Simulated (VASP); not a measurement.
**A single sheet of MgAl2S4: relaxation and electronic structure**

Wanted: how a single sheet of MgAl2S4 relaxes, and what it costs to take an electron out.

Calculated with VASP 6.6.1; PBEsol; plane waves and PAW (S, Al, Mg).

This is a report of a sequence of runs, with most program output left out.

**1. The starting structure**

The cell holds 7 atoms: 4 S, 2 Al and 1 Mg. Its edges and angles: a = 3.715 Å, b = 3.715 Å, c = 24.038 Å, α = 90.0°, β = 90.0°, γ = 120.0°. It derives from MgAl2S4. 1 sheet cut from a layered arrangement of the crystal. Vacuum lies along c.

Structure file:

```xyz
7
Lattice="3.7152 0.0000 0.0000 -1.8576 3.2175 0.0000 0.0000 0.0000 24.0384" Properties=species:S:1:pos:R:3
S     1.8576    1.0725   16.5384
S     0.0000    2.1450   13.4003
S     0.0000    0.0000   10.6380
S     1.8576    1.0725    7.5000
Al    0.0000    2.1450   15.5707
Al    0.0000    0.0000    8.4677
Mg    1.8576    1.0725   12.0192
```

**2. Relaxing the slab**

All atoms relax at the fixed cell.

INCAR

```
SYSTEM = MgAl2S4
PREC = Normal
ENCUT = 300
EDIFF = 1E-05
NELM = 120
ISMEAR = 0
SIGMA = 0.05
LREAL = .FALSE.
ALGO = Fast
GGA = PS
NBANDS = 23
LORBIT = 11
LWAVE = .FALSE.
LCHARG = .FALSE.
KPAR = 4
IBRION = 2
NSW = 40
ISIF = 2
EDIFFG = -0.03
POTIM = 0.4
MAXMIX = 40
IDIPOL = 3
LDIPOL = .TRUE.
DIPOL = 0.5 0.5 0.5
```

POSCAR

```
MgAl2S4
1.0
    3.7152318600      0.0000000000      0.0000000000
   -1.8576159300      3.2174851720      0.0000000000
    0.0000000000      0.0000000000     24.0383722454
S Al Mg
4 2 1
Direct
    0.6666666670      0.3333333330      0.6879988410
    0.3333333330      0.6666666670      0.5574561320
    0.0000000000      0.0000000000      0.4425438680
    0.6666666670      0.3333333330      0.3120011590
    0.3333333330      0.6666666670      0.6477432610
    0.0000000000      0.0000000000      0.3522567390
    0.6666666670      0.3333333330      0.5000000000
```

KPOINTS

```
Automatic mesh
0
Gamma
9 9 1
0 0 0
```

Potentials, in the order of the species: S, Al and Mg (PBE family, release 64).

Started as:

```
> mpirun -np 4 vasp_std
```

It took 32 s on 4 MPI ranks of Intel Xeon Platinum 8488C (Sapphire Rapids), shared host; peak memory 0.77 GiB.

The gap is read on the k-mesh alone, so it is an upper bound where the band edges lie off the mesh. The PAW data sets were made with PBE, which is usual practice but a small mismatch for other functionals. The run keeps the 12 symmetry operations of its start, so it cannot find a distortion of lower symmetry.

The steps of the relaxation:

| step | energy less that of the first step (eV) | largest force (eV/Å) |
| --- | --- | --- |
| 1 | 0.0000 | 0.0806 |
| 2 | -0.0008 | 0.0635 |
| 3 | -0.0022 | 0.1573 |
| 4 | -0.0026 | 0.1452 |
| 5 | -0.0038 | 0.1029 |
| 6 | -0.0054 | 0.0203 |

The atoms that moved most (Å):

| atom | dx | dy | dz | length |
| --- | --- | --- | --- | --- |
| S4 | 0.000 | 0.000 | 0.027 | 0.027 |
| S1 | 0.000 | 0.000 | -0.027 | 0.027 |
| Al5 | 0.000 | 0.000 | -0.020 | 0.020 |
| Al6 | 0.000 | 0.000 | 0.020 | 0.020 |
| S2 | 0.000 | 0.000 | -0.017 | 0.017 |
| S3 | 0.000 | 0.000 | 0.017 | 0.017 |

Final coordinates:

```cif
data_structure
_symmetry_space_group_name_H-M 'P 1'
_symmetry_Int_Tables_number 1
_cell_length_a 3.7152
_cell_length_b 3.7152
_cell_length_c 24.0384
_cell_angle_alpha 90.000
_cell_angle_beta 90.000
_cell_angle_gamma 120.000
_cell_volume 287.35
loop_
_atom_site_label
_atom_site_type_symbol
_atom_site_fract_x
_atom_site_fract_y
_atom_site_fract_z
_atom_site_occupancy
S1 S 0.66667 0.33333 0.68687 1
S2 S 0.33333 0.66667 0.55677 1
S3 S 0.00000 0.00000 0.44323 1
S4 S 0.66667 0.33333 0.31313 1
Al5 Al 0.33333 0.66667 0.64691 1
Al6 Al 0.00000 0.00000 0.35309 1
Mg7 Mg 0.66667 0.33333 0.50000 1
```

This step gave:

```
electronic cycles              : 44
electrons                      : 32
free energy (TOTEN)            : -35.58 eV
Fermi energy                   : -0.5239 eV
metallic                       : no
dipole moment                  : 0, 0, -2.00e-6 e·Å
gap on the k-mesh              : 2.040 eV
least direct gap on the k-mesh : 2.040 eV
```

The run ended after 6 ionic steps, 0.005 eV below its first step, once the forces on the free atoms met EDIFFG = -0.03.

**3. Vacuum level and density of states**

A static run writes the electrostatic potential without exchange and correlation (LVHAR), which is flat in the vacuum and gives the level to count from. The dipole correction cancels the field that unlike faces would set up across the vacuum.

INCAR

```
SYSTEM = MgAl2S4
PREC = Normal
ENCUT = 300
EDIFF = 1E-06
NELM = 120
ISMEAR = 0
SIGMA = 0.05
LREAL = .FALSE.
ALGO = Fast
GGA = PS
NBANDS = 34
LORBIT = 11
LWAVE = .FALSE.
LCHARG = .TRUE.
IDIPOL = 3
LDIPOL = .TRUE.
DIPOL = 0.5 0.5 0.5
LVHAR = .TRUE.
LVACPOTAV = .TRUE.
LELF = .TRUE.
NEDOS = 1500
```

POSCAR

```
MgAl2S4
1.0
    3.7152318600      0.0000000000      0.0000000000
   -1.8576159300      3.2174851720      0.0000000000
    0.0000000000      0.0000000000     24.0383722454
S Al Mg
4 2 1
Direct
    0.6666666670      0.3333333330      0.6868666734
    0.3333333330      0.6666666670      0.5567691907
    0.0000000000      0.0000000000      0.4432308093
    0.6666666670      0.3333333330      0.3131333266
    0.3333333330      0.6666666670      0.6469076187
    0.0000000000      0.0000000000      0.3530923813
    0.6666666670      0.3333333330      0.5000000000
```

KPOINTS is that of step 2.

KPOINTS_OPT

```
Line mode
14
Line-mode
Reciprocal
  0.00000000   0.00000000   0.00000000 GAMMA
  0.50000000   0.00000000   0.00000000 M

  0.50000000   0.00000000   0.00000000 M
  0.33333333   0.33333333   0.00000000 K

  0.33333333   0.33333333   0.00000000 K
  0.00000000   0.00000000   0.00000000 GAMMA
```

Started as:

```
> mpirun -np 4 vasp_std
```

Wall time 49 s (4 MPI ranks); peak memory 0.6 GiB.

Numbers from this step:

* electronic cycles: 23
* Fermi energy: -0.5617 eV
* least gap on mesh and path: 2.039 eV
* least direct gap on mesh and path: 2.039 eV
* dipole moment: 0, 0, -3.00e-6 e·Å
* vacuum levels: 4.629, 4.629 eV
* ionisation potentials of the upper and lower face: 5.403, 5.403 eV
* electron affinities of the upper and lower face: 3.364, 3.364 eV

The electronic bands at the labelled points (eV, zero at the valence-band top; v1 is the highest filled band, c1 the lowest empty one):

| point | v4 | v3 | v2 | v1 | c1 | c2 | c3 | c4 |
| --- | --- | --- | --- | --- | --- | --- | --- | --- |
| Γ | -0.43 | -0.43 | 0.00 | 0.00 | 2.04 | 2.27 | 4.46 | 4.79 |
| 0.46 of the way | -1.59 | -1.17 | -0.87 | -0.18 | 2.91 | 2.99 | 4.25 | 4.66 |
| M | -2.07 | -1.69 | -1.30 | -0.47 | 2.06 | 2.12 | 3.27 | 3.77 |
| 0.46 of the way | -2.00 | -1.96 | -1.55 | -0.95 | 2.93 | 3.18 | 3.75 | 4.08 |
| K | -2.21 | -1.81 | -1.81 | -1.48 | 3.60 | 3.60 | 4.67 | 4.67 |
| 0.46 of the way | -1.78 | -1.74 | -1.04 | -0.67 | 3.80 | 3.81 | 4.23 | 4.30 |
| Γ | -0.43 | -0.43 | 0.00 | 0.00 | 2.04 | 2.27 | 4.46 | 4.79 |

Of the projections kept (S, Al, Mg), the largest for each band there; the rest of the weight can lie on other orbitals:

| point | v4 | v3 | v2 | v1 | c1 | c2 | c3 | c4 |
| --- | --- | --- | --- | --- | --- | --- | --- | --- |
| Γ | S 0.97 | S 0.97 | S 0.96 | S 0.96 | S 0.55 | S 0.55 | S 0.60 | S 0.68 |
| M | S 0.94 | S 0.92 | S 0.94 | S 0.98 | Al 0.58 | Al 0.65 | S 0.46 | S 0.56 |
| K | S 0.92 | S 0.91 | S 0.91 | S 0.95 | S 0.55 | S 0.55 | S 0.58 | S 0.58 |
| Γ | S 0.97 | S 0.97 | S 0.96 | S 0.96 | S 0.55 | S 0.55 | S 0.60 | S 0.68 |

The density of states has structure finer than the step of the table below, so its rows give means over 1 eV, whole bins alone (the curve runs from -12.0 to 10.0 eV). Peaks (eV: height): total -11.3: 13.9, -3.7: 12.9, -3.3: 12.4, 5.4: 12.8; S s -12.0: 1.93, -11.5: 4.50, -11.3: 8.98; S p -3.7: 4.89, -3.3: 4.72, -2.7: 3.97, -2.1: 5.03; Al s -6.3: 0.780, -6.1: 1.36, 3.4: 0.758, 4.2: 0.698; Al p 5.4: 0.76, 5.9: 0.666, 6.1: 1.08, 6.5: 0.734.

The density of states by energy, zero at the valence-band top; means over each step; values in states/eV/cell:

| energy (eV) | total | S s | S p | Al s | Al p | Mg s | Mg p |
| --- | --- | --- | --- | --- | --- | --- | --- |
| -11 | 1.96 | 1.26 | 0.00740 | 0.0259 | 0.0200 | 0.00111 | 0.00460 |
| -10 | 0 | 0 | 0 | 0 | 0 | 0 | 0 |
| -9 | 0 | 0 | 0 | 0 | 0 | 0 | 0 |
| -8 | 0 | 0 | 0 | 0 | 0 | 0 | 0 |
| -7 | 0 | 0 | 0 | 0 | 0 | 0 | 0 |
| -6 | 2.74 | 0.0746 | 0.751 | 0.382 | 0.0393 | 0.00638 | 0.00320 |
| -5 | 1.44 | 0.0654 | 0.432 | 0.125 | 0.0377 | 0.0104 | 0.00211 |
| -4 | 5.06 | 0.0678 | 1.83 | 0.0630 | 0.221 | 0.0583 | 0.0229 |
| -3 | 5.07 | 0.0725 | 2.13 | 0.0267 | 0.211 | 0.0274 | 0.0132 |
| -2 | 5.11 | 0.0326 | 2.36 | 0.0252 | 0.104 | 0.0231 | 0.0475 |
| -1 | 3.45 | 0.0140 | 1.69 | 0.00438 | 0.0214 | 0.00398 | 0.0357 |
| 0 | 1.16 | 0.00248 | 0.623 | 3.9e-5 | 0.00541 | 7.5e-4 | 0.00672 |
| 1 | 0 | 0 | 0 | 0 | 0 | 0 | 0 |
| 2 | 0.543 | 0.0302 | 0.0177 | 0.0414 | 0.0372 | 0.00373 | 9.5e-4 |
| 3 | 2.87 | 0.158 | 0.259 | 0.228 | 0.169 | 0.0211 | 0.00835 |
| 4 | 3.78 | 0.114 | 0.571 | 0.351 | 0.143 | 0.0239 | 0.0172 |
| 5 | 4.80 | 0.134 | 0.378 | 0.111 | 0.357 | 0.101 | 0.0226 |
| 6 | 6.06 | 0.102 | 0.432 | 0.0354 | 0.395 | 0.0836 | 0.0554 |
| 7 | 6.51 | 0.0690 | 0.559 | 0.0338 | 0.288 | 0.0668 | 0.0557 |
| 8 | 6.01 | 0.0600 | 0.407 | 0.0392 | 0.137 | 0.0406 | 0.0987 |
| 9 | 5.99 | 0.0700 | 0.498 | 0.0202 | 0.164 | 0.0538 | 0.121 |

Zero at the Fermi level. Planar average of the electrostatic potential against height:

height (Å), planar average of the electrostatic potential (eV) and a bar from the least value:
```
      0.0        5.2 ##############################
      0.5        5.2 ##############################
      1.0        5.2 ##############################
      1.5        5.2 ##############################
      2.0        5.2 ##############################
      2.5        5.2 ##############################
      3.0        5.2 ##############################
      3.5        5.2 ##############################
      4.0        5.2 ##############################
      4.5        5.2 ##############################
      5.0        5.2 ##############################
      5.5        5.1 ##############################
      6.0        4.8 #############################
      6.5        3.5 ###########################
      7.0       -3.1 ###############
      7.5      -11.6 
      8.0      -11.5 #
      8.5      -10.5 ##
      9.0       -3.5 ###############
      9.5        2.2 #########################
     10.0        0.7 ######################
     10.5       -7.4 ########
     11.0       -6.3 ##########
     11.5       -2.0 #################
     12.0       -2.8 ################
     12.5       -2.1 #################
     13.0       -5.9 ##########
     13.5       -7.7 #######
     14.0        0.1 #####################
     14.5        2.3 #########################
     15.0       -2.8 ################
     15.5      -10.3 ###
     16.0      -11.4 #
     16.5      -11.8 
     17.0       -3.9 ##############
     17.5        3.3 ###########################
     18.0        4.8 #############################
     18.5        5.1 ##############################
     19.0        5.2 ##############################
     19.5        5.2 ##############################
     20.0        5.2 ##############################
     20.5        5.2 ##############################
     21.0        5.2 ##############################
     21.5        5.2 ##############################
     22.0        5.2 ##############################
     22.5        5.2 ##############################
     23.0        5.2 ##############################
     23.5        5.2 ##############################
```

Density of states in the PAW spheres, an atom over height of the layer and energy from the Fermi level.

Ten even steps from '0' (0.00 states/eV) to '9' (1.00 states/eV), each cell a mean:
```
0000000
0000000
0040400
0080800
0060600
2080802
4090904
5060605
6010106
7010107
9130319
8151518
3141413
3110113
0000000
1110111
2110112
5300035
1000001
0000000
0000000
0000000
```
Columns: height of the layer (Å) from 7.5 to 16.5 (not evenly spaced); rows upwards: energy from the Fermi level (eV) from -7.9 to 0.5.

Electrostatic potential energy in the ca plane at fractional y = 0.333, with atoms of S and Mg within 0.2 Å of it. With pseudopotentials it is smooth inside the atoms' cores, unlike the true potential.

Ten even steps from '0' (-27 eV) to '9' (5 eV), each cell a mean:
```
99999999999999999997657789999988766889999988
99999999999999999983002789999986323689999987
99999999999999999960000589999974101479999985
99999999999999999960000489999974101479999985
99999999999999999973001689999986323589999987
99999999999999999997546789999987656789999988
99999999999999999999887778999988888888999877
99999999999999999999887677898888999988898876
99999999999999999999887667898888999988898876
99999999999999999999887778999888888888999877
```
Columns run along c (16.0 Å, from fractional 0.00 to 0.67 of the cell; values clipped at the 3rd and 97th percentile), rows up along a (3.7 Å). Atoms in or near the plane, at fractional coordinates: S at (0.31, 0.67), Mg at (0.50, 0.67).

ELF in the ca plane at fractional y = 0.333, with atoms of S and Mg within 0.2 Å of it. It is the smooth field of the valence electrons, not physical close to the nuclei.

Values, 6 rows by 16 columns, each cell a mean:
```
0.00 0.00 0.00 0.00 0.00 0.22 0.70 0.83 0.76 0.18 0.33 0.40 0.18 0.44 0.18 0.42
0.00 0.00 0.00 0.00 0.00 0.44 0.87 0.67 0.72 0.18 0.07 0.08 0.02 0.10 0.04 0.48
0.00 0.00 0.00 0.00 0.02 0.38 0.84 0.75 0.75 0.17 0.11 0.14 0.06 0.19 0.07 0.47
0.00 0.00 0.00 0.00 0.00 0.14 0.51 0.75 0.69 0.20 0.49 0.53 0.25 0.61 0.32 0.37
0.00 0.00 0.00 0.00 0.00 0.01 0.07 0.24 0.32 0.34 0.71 0.64 0.30 0.77 0.57 0.25
0.00 0.00 0.00 0.00 0.00 0.06 0.17 0.43 0.46 0.30 0.66 0.62 0.30 0.75 0.51 0.29
```
Columns run along c (16.0 Å, from fractional 0.00 to 0.67 of the cell), rows up along a (3.7 Å). Atoms in or near the plane, at fractional coordinates: S at (0.31, 0.67), Mg at (0.50, 0.67).

Valence density in the ca plane at fractional y = 0.333, with atoms of S and Mg within 0.2 Å of it. It is the smooth field of the valence electrons, not physical close to the nuclei.

Values in units of 1e-1 e/Å³, 6 rows by 16 columns, each cell a mean:
```
0.0 0.0 0.1 2.7 7.4 2.8 0.7 1.4 0.9 1.1 1.2 0.7 4.0 7.1 1.5 0.1
0.0 0.0 0.3 6.1 7.4 4.6 0.4 0.6 0.4 0.5 0.5 0.6 6.6 7.6 3.8 0.1
0.0 0.0 0.2 5.2 8.9 4.1 0.5 0.7 0.5 0.6 0.7 0.6 6.2 8.9 3.2 0.1
0.0 0.0 0.1 1.7 5.1 2.2 0.9 1.8 1.2 1.4 1.7 0.9 3.0 4.8 1.0 0.1
0.0 0.0 0.0 0.4 1.4 1.2 1.5 3.3 1.7 2.2 3.1 1.2 1.3 1.1 0.2 0.0
0.0 0.0 0.0 0.5 1.8 1.4 1.4 3.0 1.6 2.0 2.7 1.1 1.6 1.6 0.3 0.0
```
Columns run along c (16.0 Å, from fractional 0.14 to 0.80 of the cell), rows up along a (3.7 Å). Atoms in or near the plane, at fractional coordinates: S at (0.69, 0.67), S at (0.31, 0.67), Mg at (0.50, 0.67).

The map of layer states is cut here 0.5 eV above the Fermi level, so it leaves out the states above that.

The vacuum level lies 5.40 eV above the highest filled level at the upper face; both faces agree, as the slab has next to no dipole.

The program found no field-free point at its default tolerance, but its printed level agrees with the flat part of the planar average.

**4. Derived quantities**

This step: slab, PBEsol; plane waves and PAW (VASP 6.6.1).

No new run; the numbers come from the runs before.

Numbers from this step:

```
ionisation potential at the upper face : 5.403 eV
```

**5. Outcome**

- ionisation potential of the clean slab: 5.40 eV

In words: The ionisation potential is 5.40 eV at both faces. The atom that ends on top (S) moved inwards by 0.03 Å, counted from the mean of all atoms. Semilocal band edges put the ionisation potential too low and the gap too small. The cell in the plane was kept as given and was not relaxed here. The slab has a gap, so the level below the vacuum is counted from the highest filled level.

[Lines on the potential files, build, host, timing and source positions are cut from VASP's logs without a mark.]

[Logs are printed without paths, hosts, clocks, repeated set-up lines and the standing remarks that a program may print on its own settings, such as how far it seeks lower states.]

[Hosts, paths, dates, database ids (printed as entryN), source tags and the programs' standing remarks are cut or masked in the printed files.]

[Runs that stopped without an error message from VASP are left out.]

[In band tables of VASP the shares of atoms and orbitals are scaled to a sum of 1 inside the atoms' spheres.]
